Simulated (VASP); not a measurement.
# Co3W (Pm-3m) in VASP: settings compared

Aim: see how the results for Co3W move with the level of theory and the settings. Levels: PBEsol+D3(BJ), LDA. Tasks: relaxation of cell and atoms.

Program: VASP 6.6.1. These are calculated values, not measurements. Logs are shortened: lines on timing, memory, paths and dates and some standing lists are left out, and cuts for length are marked.

### Step 1. The cell of the first run

The structure is cubic, space group Pm-3m (No. 221). Conventional cell: a = 3.567 Å, b = 3.567 Å, c = 3.567 Å, α = 90.00°, β = 90.00°, γ = 90.00°. Within 3.3 Å of Co (site symmetry 4/mmm) lie 8 Co at 2.52 Å and 4 W at 2.52 Å. W (site symmetry m-3m) has 12 Co at 2.52 Å within 3.3 Å.

### Step 2. Relaxation of cell and atoms, PBEsol+D3(BJ), collinear spin, ferromagnetic start

The input, INCAR:

```
PREC     = Accurate       # precision mode
ENCUT    = 600            # plane-wave cutoff, eV
EDIFF    = 1E-7           # SCF threshold, eV
ISMEAR   = -1             # smearing method
SIGMA    = 0.01           # smearing width, eV
LREAL    = False          # projectors in reciprocal space
LASPH    = True           # aspherical terms in the spheres
NELM     = 150            # most SCF steps
ALGO     = Normal         # electronic algorithm
ISIF     = 3              # what is computed and relaxed
LWAVE    = False          # write WAVECAR
LCHARG   = False          # write CHGCAR
ISPIN    = 2              # spin polarisation
MAGMOM   = 2.5 2.5 2.5 0  # initial moments
LORBIT   = 11             # projections on sites
LMAXMIX  = 4              # l up to which the mixer works
GGA      = PS             # functional
IVDW     = 12             # dispersion correction
IBRION   = 2              # ionic algorithm
NSW      = 60             # ionic steps
EDIFFG   = -0.01          # ionic threshold
```

The input, KPOINTS:

```
Automatic mesh
0
Gamma
  8 8 8
```

The input, POSCAR:

```
Co3W
1.0
    3.5668730000      0.0000000000      0.0000000000
    0.0000000000      3.5668730000      0.0000000000
    0.0000000000      0.0000000000      3.5668730000
Co W
3 1
Direct
    0.5000000000      0.5000000000      0.0000000000
    0.0000000000      0.5000000000      0.5000000000
    0.5000000000      0.0000000000      0.5000000000
    0.0000000000      0.0000000000      0.0000000000
```

Potentials or basis: VASP PAW PBE potentials, release 64 (Co, W_sv).

On the command line:

```
$ cat potpaw_PBE.64/Co/POTCAR potpaw_PBE.64/W_sv/POTCAR > POTCAR
$ mpirun -np 1 vasp_std > vasp.out
```

OUTCAR:

```text
PREC = Accurate
   ENCUT = 600
   EDIFF = 1E-7
   ISMEAR = -1
   LREAL = False
   LASPH = True
   NELM = 150
   ISIF = 3
   ISPIN = 2
   LORBIT = 11
   GGA = PS
   IVDW = 12
   IBRION = 2
   NSW = 60
   EDIFFG = -0.01
 IVDW          = 12

 ion  position               nearest neighbor table
   1  0.500  0.500  0.000-   2 2.52   3 2.52   4 2.52   2 2.52   3 2.52   3 2.52   4 2.52   3 2.52
                             2 2.52   4 2.52   2 2.52   4 2.52
   2  0.000  0.500  0.500-   1 2.52   3 2.52   4 2.52   1 2.52   4 2.52   3 2.52   4 2.52   4 2.52
                             1 2.52   3 2.52   1 2.52   3 2.52
   3  0.500  0.000  0.500-   1 2.52   2 2.52   4 2.52   1 2.52   4 2.52   1 2.52   2 2.52   1 2.52
                             2 2.52   4 2.52   4 2.52   2 2.52
   4  0.000  0.000  0.000-   1 2.52   2 2.52   3 2.52   2 2.52   3 2.52   1 2.52   2 2.52   2 2.52
                             1 2.52   3 2.52   3 2.52   1 2.52

  LATTYP: Found a simple cubic cell.
 ALAT       =     3.5668730000

  Lattice vectors:

 A1 = (   3.5668730000,   0.0000000000,   0.0000000000)
 A2 = (   0.0000000000,   3.5668730000,   0.0000000000)
 A3 = (   0.0000000000,   0.0000000000,   3.5668730000)

Analysis of symmetry for initial positions (statically):
=====================================================================
 Subroutine PRICEL returns:
 Original cell was already a primitive cell.

 Routine SETGRP: Setting up the symmetry group for a
 simple cubic supercell.

 Subroutine GETGRP returns: Found 48 space group operations
 (whereof 48 operations were pure point group operations)
 out of a pool of 48 trial point group operations.

The static configuration has the point symmetry O_h .

Analysis of symmetry for dynamics (positions and initial velocities):
=====================================================================
 Subroutine PRICEL returns:
 Original cell was already a primitive cell.

 Routine SETGRP: Setting up the symmetry group for a
 simple cubic supercell.

 Subroutine GETGRP returns: Found 48 space group operations
 (whereof 48 operations were pure point group operations)
 out of a pool of 48 trial point group operations.

The dynamic configuration has the point symmetry O_h .

Analysis of structural, dynamic, and magnetic symmetry:
=====================================================================
 Subroutine PRICEL returns:
 Original cell was already a primitive cell.

 Routine SETGRP: Setting up the symmetry group for a
 simple cubic supercell.

 Subroutine GETGRP returns: Found 48 space group operations
 (whereof 48 operations were pure point group operations)
 out of a pool of 48 trial point group operations.

The overall configuration has the point symmetry O_h .
[... 108 lines left out ...]
   NFREE  =      1    steps in history (QN), initial steepest desc. (CG)
   ISIF   =      3    stress and relaxation
   ISYM   =      2    0-nonsym 1-usesym 2-fastsym
   POTIM  = 0.5000    time-step for ionic-motion
   TEBEG  =    0.0;   TEEND  =   0.0 temperature during run
   PSTRESS=    0.0 pullay stress
   NELECT =      41.0000    total number of electrons
   NUPDOWN=      -1.0000    fix difference up-down
   EMIN   =  10.00;   EMAX   =-10.00  energy-range for DOS
   EFERMI =   0.00;   METHOD = LEGACY
   ISMEAR =    -1;   SIGMA  =   0.01  broadening in eV -4-tet -1-fermi 0-gaus
   EFERMI_NEDOS =   21; number of points for ismear=-14 and -15
   IALGO  =     38    algorithm
   IMIX   =      4    mixing-type and parameters
     AMIX     =   0.40;   BMIX     =  1.00
     AMIX_MAG =   1.60;   BMIX_MAG =  1.00
  volume/ion in A,a.u.               =      11.34        76.56
  Fermi-wavevector in a.u.,A,eV,Ry     =   1.582639  2.990754 34.079132  2.504746
  Thomas-Fermi vector in A             =   2.682531
   LORBIT       =     11    0 simple, 1 ext, 2 COOP (PROOUT), +10 PAW based schemes
   GGA     = PS    functional components
   LHFCALC =     F    Hartree Fock is set to
   AEXX    =    0.0000 exact exchange contribution
   IVDW    =    12    specifies the selected vdW correction
   LEPSILON=     F    determine dielectric tensor
   LRPA    =     F    only Hartree local field effects (RPA)
 conjugate gradient relaxation of ions
 spin polarized calculation
  energy-cutoff  :      600.00
  volume of cell :       45.38
 maximum number of plane-waves:      1568
   NGX = 15   NGY = 15   NGZ = 15

--------------------------------------- Ionic step        1  -------------------------------------------

 number of electron      41.0000030 magnetization       0.7468316

 Free energy of the ion-electron system (eV)
  ---------------------------------------------------
  ext. energy  EPLUGINS =         0.00000000
  ---------------------------------------------------
  free energy    TOTEN  =       -37.39011561 eV

  energy without entropy =      -37.38958153  energy(sigma->0) =      -37.38984857

------------------------ aborting loop because EDIFF is reached ----------------------------------------

 Edisp (eV)   -2.00854

 E8    (eV) :    -1.3831
[... 119 lines left out ...]
--------------------------------------- Ionic step        4  -------------------------------------------

 number of electron      40.9999973 magnetization       0.0000042

 Free energy of the ion-electron system (eV)
  ---------------------------------------------------
  ext. energy  EPLUGINS =         0.00000000
  ---------------------------------------------------
  free energy    TOTEN  =       -37.36670085 eV

  energy without entropy =      -37.36541969  energy(sigma->0) =      -37.36606027

 E-fermi :  12.0491     XC(G=0): -14.2639

 val. band max:       12.0427639552   @ k =   0.2500   0.0000   0.0000
 cond. band min:      12.0698963106   @ k =   0.3750   0.1250   0.0000
 fundamental gap:      0.0271323554
 Fermi energy:        12.0490636128

 spin component 1

 k-point     1 :       0.0000    0.0000    0.0000
  band No.  band energies     occupation
      1     -62.3525      1.00000
      2     -26.5726      1.00000
      3     -26.5726      1.00000
      4     -26.5726      1.00000
      5       2.2353      1.00000
      6       5.7193      1.00000
[... 733 lines left out ...]
     27      16.9295      0.00000
     28      17.4343      0.00000

 [... further k-points ...]

 spin component 2

 k-point     1 :       0.0000    0.0000    0.0000
  band No.  band energies     occupation
      1     -62.3525      1.00000
      2     -26.5726      1.00000
      3     -26.5726      1.00000
      4     -26.5726      1.00000
      5       2.2353      1.00000
      6       5.7193      1.00000
[... 770 lines left out ...]
  FREE ENERGIE OF THE ION-ELECTRON SYSTEM (eV)
  ---------------------------------------------------
  free  energy   TOTEN  =       -39.4563921706 eV

  energy  without entropy=      -39.4551110115  energy(sigma->0) =      -39.45575159

 reached required accuracy - stopping structural energy minimisation

 total charge

# of ion       s       p       d       tot
------------------------------------------
    1        0.535   0.643   7.414   8.592
    2        0.535   0.643   7.414   8.592
    3        0.535   0.643   7.414   8.592
    4        2.463   6.361   3.353  12.177
--------------------------------------------------
tot          4.068   8.289  25.595  37.952

 magnetization (x)

# of ion       s       p       d       tot
------------------------------------------
    1       -0.000  -0.000   0.000   0.000
    2       -0.000  -0.000   0.000   0.000
    3       -0.000  -0.000   0.000   0.000
    4       -0.000  -0.000  -0.000  -0.000
--------------------------------------------------
tot         -0.000  -0.000   0.000   0.000
```

CONTCAR:

```text
Co3W
   1.00000000000000
     3.5204612088884444   -0.0000000000000000   -0.0000000000000000
     0.0000000000000000    3.5204612088884444   -0.0000000000000000
    -0.0000000000000000    0.0000000000000000    3.5204612088884444
  Co              W
     3     1
Direct
     0.5000000000000000    0.5000000000000000    0.0000000000000000
     0.0000000000000000    0.5000000000000000    0.5000000000000000
     0.5000000000000000    0.0000000000000000    0.5000000000000000
     0.0000000000000000    0.0000000000000000    0.0000000000000000

  0.00000000E+00  0.00000000E+00  0.00000000E+00
  0.00000000E+00  0.00000000E+00  0.00000000E+00
  0.00000000E+00  0.00000000E+00  0.00000000E+00
  0.00000000E+00  0.00000000E+00  0.00000000E+00
```

Run time: 18 min. Hardware: 1 thread of AMD EPYC 7R13, shared host; peak memory 0.23 GiB.

Results:

```yaml
Free_energy: -39.4564 eV
Relaxed_volume: 10.91 Å³/atom
Relaxed_cell: a = 3.520 Å, b = 3.520 Å, c = 3.520 Å, α = 90.00°, β = 90.00°, γ = 90.00°
Space_group_after_relaxing_to_0.05_Å: Pm-3m (No. 221)
Energy_gained_by_relaxing: 14.4 meV/atom
Ionic_steps: 4
Pressure_after_relaxing: -0.1 GPa
Net_moment: 0.00 μB per cell
Valence_electrons_inside_the_program's_atomic_spheres: Co 8.59; W 12.18
Dispersion_energy_per_atom: -0.522 eV
```

Step by step:
```tsv
step	energy change (eV)	largest force (eV/Å)	pressure (GPa)	volume (Å³)
1	0.0000	0.0000	-11.41	45.38
2	0.2466	0.0000	31.86	40.28
3	-0.0576	0.0000	-0.61	43.70
4	-0.0577	0.0000	-0.06	43.63
```

Final structure:
```xyz
4
Lattice="3.5205 0.0000 0.0000 0.0000 3.5205 0.0000 0.0000 0.0000 3.5205" Properties=species:S:1:pos:R:3 pbc="T T T"
Co    1.7602    1.7602    0.0000
Co    0.0000    1.7602    1.7602
Co    1.7602    0.0000    1.7602
W     0.0000    0.0000    0.0000
```

Caveat: the starting moments collapsed, and a magnetic state may lie lower; the PAW data sets were made with another functional, which shifts forces and pressure a little; spin-orbit coupling is left out, which moves the levels of the heavy elements; pairwise dispersion overbinds metals, which lowers pressure and volume.

### Step 3. Relaxation of cell and atoms, LDA, collinear spin, ferromagnetic start

The input, INCAR:

```
PREC = Accurate
ENCUT = 600
EDIFF = 1E-6
ISMEAR = -1
SIGMA = 0.01
LREAL = F
LASPH = T
NELM = 150
ALGO = Normal
ISIF = 3
LWAVE = F
LCHARG = F
ISPIN = 2
MAGMOM = 2.5 2.5 2.5 0
LORBIT = 11
LMAXMIX = 4
GGA = CA
IBRION = 2
NSW = 60
EDIFFG = -0.01
```

The input, KPOINTS:

```
regular mesh
0
Gamma
  8 8 8
```

POSCAR is that of step 2.

Potentials or basis: VASP PAW LDA potentials, release 64 (Co, W_sv).

On the command line:

```
$ cat potpaw_LDA.64/Co/POTCAR potpaw_LDA.64/W_sv/POTCAR > POTCAR
$ mpirun -np 1 vasp_std > vasp.out
```

It took 12 min on 1 thread of AMD EPYC 7R13, shared host; peak memory 0.19 GiB.

The run converged. Its results:

| Item | Value |
| --- | --- |
| Free energy | -39.1468 eV |
| Relaxed volume | 10.91 Å³/atom |
| Relaxed cell | a = 3.521 Å, b = 3.521 Å, c = 3.521 Å, α = 90.00°, β = 90.00°, γ = 90.00° |
| Space group after relaxing (to 0.05 Å) | Pm-3m (No. 221) |
| Energy gained by relaxing | 16.8 meV/atom |
| Ionic steps | 4 |
| Pressure after relaxing | -0.1 GPa |
| Net moment | 0.00 μB per cell |
| Valence electrons inside the program's atomic spheres | Co 8.60; W 12.19 |

Step by step:
| step | energy change (eV) | largest force (eV/Å) | pressure (GPa) | volume (Å³) |
| --- | --- | --- | --- | --- |
| 1 | 0.0000 | 0.0000 | -11.83 | 45.38 |
| 2 | 0.2793 | 0.0000 | 34.10 | 40.10 |
| 3 | -0.0670 | 0.0000 | -0.16 | 43.68 |
| 4 | -0.0671 | 0.0000 | -0.09 | 43.64 |

Final structure:
```
Co W
1.0
     3.52080    0.00000    0.00000
     0.00000    3.52080    0.00000
     0.00000    0.00000    3.52080
Co W
3 1
Direct
  0.50000 0.50000 0.00000
  0.00000 0.50000 0.50000
  0.50000 0.00000 0.50000
  0.00000 0.00000 0.00000
```

Levels at points of the mesh, in eV from the Fermi level:
Spin up:
```tsv
k point	band 19	band 20	band 21	band 22	band 23	band 24
(0.00, 0.00, 0.00)	0.34	0.34	2.00	2.00	2.90	2.90
(0.50, 0.00, 0.00)	-1.09	-0.31	-0.03	-0.03	0.35	1.10
(0.50, 0.50, 0.00)	-1.27	-1.07	-0.79	0.65	0.65	1.03
(0.50, 0.50, 0.50)	0.08	0.08	0.33	0.33	0.33	1.68
```
Spin down:
| k point | band 17 | band 18 | band 19 | band 20 | band 21 | band 22 | band 23 | band 24 | band 25 | band 26 |
| --- | --- | --- | --- | --- | --- | --- | --- | --- | --- | --- |
| (0.00, 0.00, 0.00) | -0.02 | 0.34 | 0.34 | 0.34 | 2.00 | 2.00 | 2.90 | 2.90 | 2.90 | 3.46 |
| (0.50, 0.00, 0.00) | -1.15 | -1.15 | -1.09 | -0.31 | -0.03 | -0.03 | 0.35 | 1.10 | 1.24 | 3.28 |
| (0.50, 0.50, 0.00) | -1.49 | -1.27 | -1.27 | -1.07 | -0.79 | 0.65 | 0.65 | 1.03 | 1.88 | 1.88 |
| (0.50, 0.50, 0.50) | -0.53 | 0.08 | 0.08 | 0.08 | 0.33 | 0.33 | 0.33 | 1.68 | 1.68 | 1.68 |

Caveat: the starting moments collapsed, and a magnetic state may lie lower; spin-orbit coupling is left out, which moves the levels of the heavy elements.
